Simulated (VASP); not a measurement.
# NaFe2O3 (P-3m1) in VASP: single point with PBEsol

Aim: the single point of NaFe2O3 with PBEsol.

All numbers are computed with VASP 6.6.1; they aren't measurements. Logs are shortened: lines on timing, memory, paths and dates and some standing lists are left out, and cuts for length are marked.

### Step 1. The cell of the first run

The structure is trigonal, space group P-3m1 (No. 164). Conventional cell: a = 2.876 Å, b = 2.876 Å, c = 7.555 Å, α = 90.00°, β = 90.00°, γ = 120.00°. Within 3.1 Å of Na (site symmetry -3m) lie 6 O at 2.24 Å and 6 Na at 2.88 Å and 6 Fe at 3.04 Å. Within 2.6 Å of Fe (site symmetry 3m) lie 6 O at 1.96 to 2.06 Å. Within 2.6 Å of O (site symmetry 3m) lie 3 Fe at 1.96 Å and 3 Na at 2.24 Å. Within 2.7 Å of O (site symmetry -3m) lie 6 Fe at 2.06 Å.

### Step 2. Single point, PBEsol, collinear spin, ferromagnetic start (9.02 Å³/atom)

Input file INCAR:

```
SYSTEM = NaFe2O3
PREC = Accurate
ENCUT = 520
EDIFF = 1E-6
ISMEAR = 0
SIGMA = 0.1
LREAL = .False.
LASPH = .True.
NELM = 150
ALGO = Normal
ISIF = 2
LWAVE = .False.
LCHARG = .False.
ISPIN = 2
MAGMOM = 0 3.95 3.95 0.38 0.38 0.42
LORBIT = 11
LMAXMIX = 4
GGA = PS
NBANDS = 34
```

Input file KPOINTS:

```
regular mesh
0
Gamma
  12 12 6
  0 0 0
```

Input file POSCAR:

```
NaFe2O3
1.0
    2.8756553611      0.0000000000      0.0000000000
   -1.4378276805      2.4903905952      0.0000000000
    0.0000000000      0.0000000000      7.5551845913
Na Fe O
1 2 3
Direct
    0.0000000000      0.0000000000      0.5000000000
    0.3333333333      0.6666666667      0.1622724824
    0.6666666667      0.3333333333      0.8377275176
    0.3333333333      0.6666666667      0.6995929197
    0.6666666667      0.3333333333      0.3004070803
    0.0000000000      0.0000000000      0.0000000000
```

Potentials or basis: VASP PAW PBE potentials, release 64 (Na_pv, Fe, O).

Command:

```
$ cat potpaw_PBE.64/Na_pv/POTCAR potpaw_PBE.64/Fe/POTCAR potpaw_PBE.64/O/POTCAR > POTCAR
$ mpirun -np 1 vasp_std > vasp.out
```

OUTCAR:

```text
SYSTEM = NaFe2O3
   PREC = Accurate
   ENCUT = 520
   EDIFF = 1E-6
   ISMEAR = 0
   LREAL = .False.
   LASPH = .True.
   NELM = 150
   ISIF = 2
   ISPIN = 2
   LORBIT = 11
   GGA = PS

 ion  position               nearest neighbor table
   1  0.000  0.000  0.500-   4 2.24   5 2.24   4 2.24   5 2.24   5 2.24   4 2.24
   2  0.333  0.667  0.162-   5 1.96   5 1.96   5 1.96   6 2.06   6 2.06   6 2.06   3 2.96   3 2.96
                             3 2.96
   3  0.667  0.333  0.838-   4 1.96   4 1.96   4 1.96   6 2.06   6 2.06   6 2.06   2 2.96   2 2.96
                             2 2.96
   4  0.333  0.667  0.700-   3 1.96   3 1.96   3 1.96   1 2.24   1 2.24   1 2.24
   5  0.667  0.333  0.300-   2 1.96   2 1.96   2 1.96   1 2.24   1 2.24   1 2.24
   6  0.000  0.000  0.000-   2 2.06   3 2.06   2 2.06   3 2.06   3 2.06   2 2.06

  LATTYP: Found a hexagonal cell.
 ALAT       =     2.8756553611
 C/A-ratio  =     2.6272913971

  Lattice vectors:

 A1 = (   2.8756553611,   0.0000000000,   0.0000000000)
 A2 = (  -1.4378276805,   2.4903905952,   0.0000000000)
 A3 = (   0.0000000000,   0.0000000000,   7.5551845913)

Analysis of symmetry for initial positions (statically):
=====================================================================
 Subroutine PRICEL returns:
 Original cell was already a primitive cell.

 Routine SETGRP: Setting up the symmetry group for a
 hexagonal supercell.

 Subroutine GETGRP returns: Found 12 space group operations
 (whereof 12 operations were pure point group operations)
 out of a pool of 24 trial point group operations.

The static configuration has the point symmetry D_3d.

Analysis of symmetry for dynamics (positions and initial velocities):
=====================================================================
 Subroutine PRICEL returns:
 Original cell was already a primitive cell.

 Routine SETGRP: Setting up the symmetry group for a
 hexagonal supercell.

 Subroutine GETGRP returns: Found 12 space group operations
 (whereof 12 operations were pure point group operations)
 out of a pool of 24 trial point group operations.

The dynamic configuration has the point symmetry D_3d.

Analysis of structural, dynamic, and magnetic symmetry:
=====================================================================
 Subroutine PRICEL returns:
 Original cell was already a primitive cell.

 Routine SETGRP: Setting up the symmetry group for a
[... 146 lines left out ...]
 Gauss-broadening in eV      SIGMA  =   0.10
  energy-cutoff  :      520.00
  volume of cell :       54.11
 maximum number of plane-waves:      1504
 NGX is ok and might be reduce to    24
   NGX = 11   NGY = 11   NGZ = 29

 number of electron      40.9999983 magnetization       6.5337899

 Free energy of the ion-electron system (eV)
  ---------------------------------------------------
  ext. energy  EPLUGINS =         0.00000000
  ---------------------------------------------------
  free energy    TOTEN  =       -41.85056601 eV

  energy without entropy =      -41.82405182  energy(sigma->0) =      -41.83730892

 E-fermi :   6.0372     XC(G=0): -12.3810

 val. band max:        6.0350159414   @ k =   0.3333   0.0833   0.0000
 cond. band min:       6.0379201402   @ k =   0.2500   0.0833   0.0000
 fundamental gap:      0.0029041988
 Fermi energy:         6.0371996247

 spin component 1

 k-point     1 :       0.0000    0.0000    0.0000
  band No.  band energies     occupation
      1     -17.1379      1.00000
      2     -16.7703      1.00000
      3     -16.7703      1.00000
      4     -15.4018      1.00000
      5     -13.4031      1.00000
      6     -13.3525      1.00000
[... 829 lines left out ...]
     31      19.1274      0.00000
     32      20.0477      0.00000

 [... further k-points ...]

 spin component 2

 k-point     1 :       0.0000    0.0000    0.0000
  band No.  band energies     occupation
      1     -17.1057      1.00000
      2     -16.7630      1.00000
      3     -16.7630      1.00000
      4     -15.1232      1.00000
      5     -13.0715      1.00000
      6     -13.0112      1.00000
[... 829 lines left out ...]
     31      19.9024      0.00000
     32      20.5173      0.00000

 [... further k-points ...]

 [bands above 32 left out]

------------------------ aborting loop because EDIFF is reached ----------------------------------------

  FORCE on cell =-STRESS in cart. coord.  units (eV):
  Direction    XX          YY          ZZ          XY          YZ          ZX
  --------------------------------------------------------------------------------------
  -------------------------------------------------------------------------------------
  Total        4.5309364      4.5309364      4.5853186      0.0000000     -0.0000000      0.0000000
  in kB      134.1680673    134.1680673    135.7784100      0.0000000     -0.0000000      0.0000000
  external PRESSURE =     134.7048482 kB  Pullay stress =       0.0000000 kB

 VOLUME and BASIS-vectors are now :
 -----------------------------------------------------------------------------
  energy-cutoff  :      520.00
  volume of cell :       54.11
      direct lattice vectors                 reciprocal lattice vectors
     2.875655361  0.000000000  0.000000000     0.347746817  0.200771719  0.000000000
    -1.437827681  2.490390595  0.000000000     0.000000000  0.401543437  0.000000000
     0.000000000  0.000000000  7.555184591     0.000000000  0.000000000  0.132359440

 POSITION                                       TOTAL-FORCE (eV/Angst)
 -----------------------------------------------------------------------------------
      0.00000      0.00000      3.77759        -0.000000      0.000000      0.000000
     -0.00000      1.66026      1.22600        -0.000000      0.000000     -0.003936
      1.43783      0.83013      6.32919        -0.000000     -0.000000      0.003936
     -0.00000      1.66026      5.28555         0.000000     -0.000000     -0.031311
      1.43783      0.83013      2.26963        -0.000000      0.000000      0.031311
      0.00000      0.00000      0.00000        -0.000000      0.000000      0.000000
 -----------------------------------------------------------------------------------
    total drift:                                0.000000      0.000000     -0.000000

  FREE ENERGIE OF THE ION-ELECTRON SYSTEM (eV)
  ---------------------------------------------------
  free  energy   TOTEN  =       -41.8505660148 eV

  energy  without entropy=      -41.8240518198  energy(sigma->0) =      -41.83730892

 total charge

# of ion       s       p       d       tot
------------------------------------------
    1        0.084   6.032   0.000   6.116
    2        0.377   0.553   6.202   7.131
    3        0.377   0.553   6.202   7.131
    4        1.557   3.466   0.000   5.023
    5        1.557   3.466   0.000   5.023
    6        1.568   3.436   0.000   5.004
--------------------------------------------------
tot          5.521  17.506  12.403  35.430

 magnetization (x)

# of ion       s       p       d       tot
------------------------------------------
    1        0.007   0.003   0.000   0.011
    2        0.019   0.029   2.894   2.942
    3        0.019   0.029   2.894   2.942
    4        0.014   0.167   0.000   0.180
    5        0.014   0.167   0.000   0.180
    6        0.032   0.071   0.000   0.103
--------------------------------------------------
tot          0.104   0.466   5.788   6.358
```

Wall time 6.4 min (1 thread of Intel Xeon Platinum 8259CL at 2.50GHz (Skylake/Cascade Lake), shared host); peak memory 0.39 GiB.

Results:

- Free energy: -41.8506 eV
- Pressure: 13.5 GPa
- Largest force: 0.031 eV/Å
- Net moment: 6.53 μB per cell
- Site moments: Na +0.01; Fe +2.94; O +0.18, +0.10 (each value once) μB
- Valence electrons inside the program's atomic spheres: Na 6.12; Fe 7.13; O 5.02, 5.00 (each value once)

Forces in eV/Å, atoms in the order of the input:
```
Na   0.000  0.000  0.000
Fe   0.000  0.000 -0.004
Fe   0.000  0.000  0.004
O    0.000  0.000 -0.031
O    0.000  0.000  0.031
O    0.000  0.000  0.000
```

Levels at points of the mesh, in eV from the Fermi level:
Spin up:
```tsv
k point	band 20	band 21	band 22	band 23	band 24	band 25	band 26	band 27	band 28	band 29
(0.00, 0.00, 0.00)	-2.72	-1.86	-0.58	-0.58	0.49	0.49	2.62	5.66	6.28	8.58
(0.50, 0.00, 0.00)	-2.17	-1.99	-1.19	-0.86	0.27	0.46	6.84	7.68	8.39	9.44
(0.00, 0.00, 0.50)	-2.40	-2.14	-0.51	-0.51	0.45	0.45	3.59	4.46	6.36	9.00
(0.50, 0.00, 0.50)	-2.13	-2.03	-1.22	-0.86	0.36	0.46	6.15	8.35	9.01	9.15
```
Spin down:
```csv
k point,band 13,band 14,band 15,band 16,band 17,band 18,band 19,band 20,band 21,band 22
"(0.00, 0.00, 0.00)",-3.35,-3.05,-3.05,-0.65,-0.65,-0.28,-0.08,-0.08,0.62,1.51
"(0.50, 0.00, 0.00)",-4.33,-4.19,-4.07,-1.39,-0.21,0.45,0.61,0.70,0.77,1.50
"(0.00, 0.00, 0.50)",-4.11,-3.10,-3.10,-0.65,-0.65,-0.15,-0.09,-0.09,0.50,1.56
"(0.50, 0.00, 0.50)",-4.32,-4.27,-4.08,-1.21,-0.33,0.45,0.61,0.70,0.77,1.49
```

Caveat: the cell stands under pressure; the PAW data sets were made with another functional, which shifts forces and pressure a little; semilocal functionals often make such compounds metallic where correlation or magnetic order opens a gap, which also shifts bond lengths; only a ferromagnetic start was run, and an antiferromagnetic order may lie lower in energy.
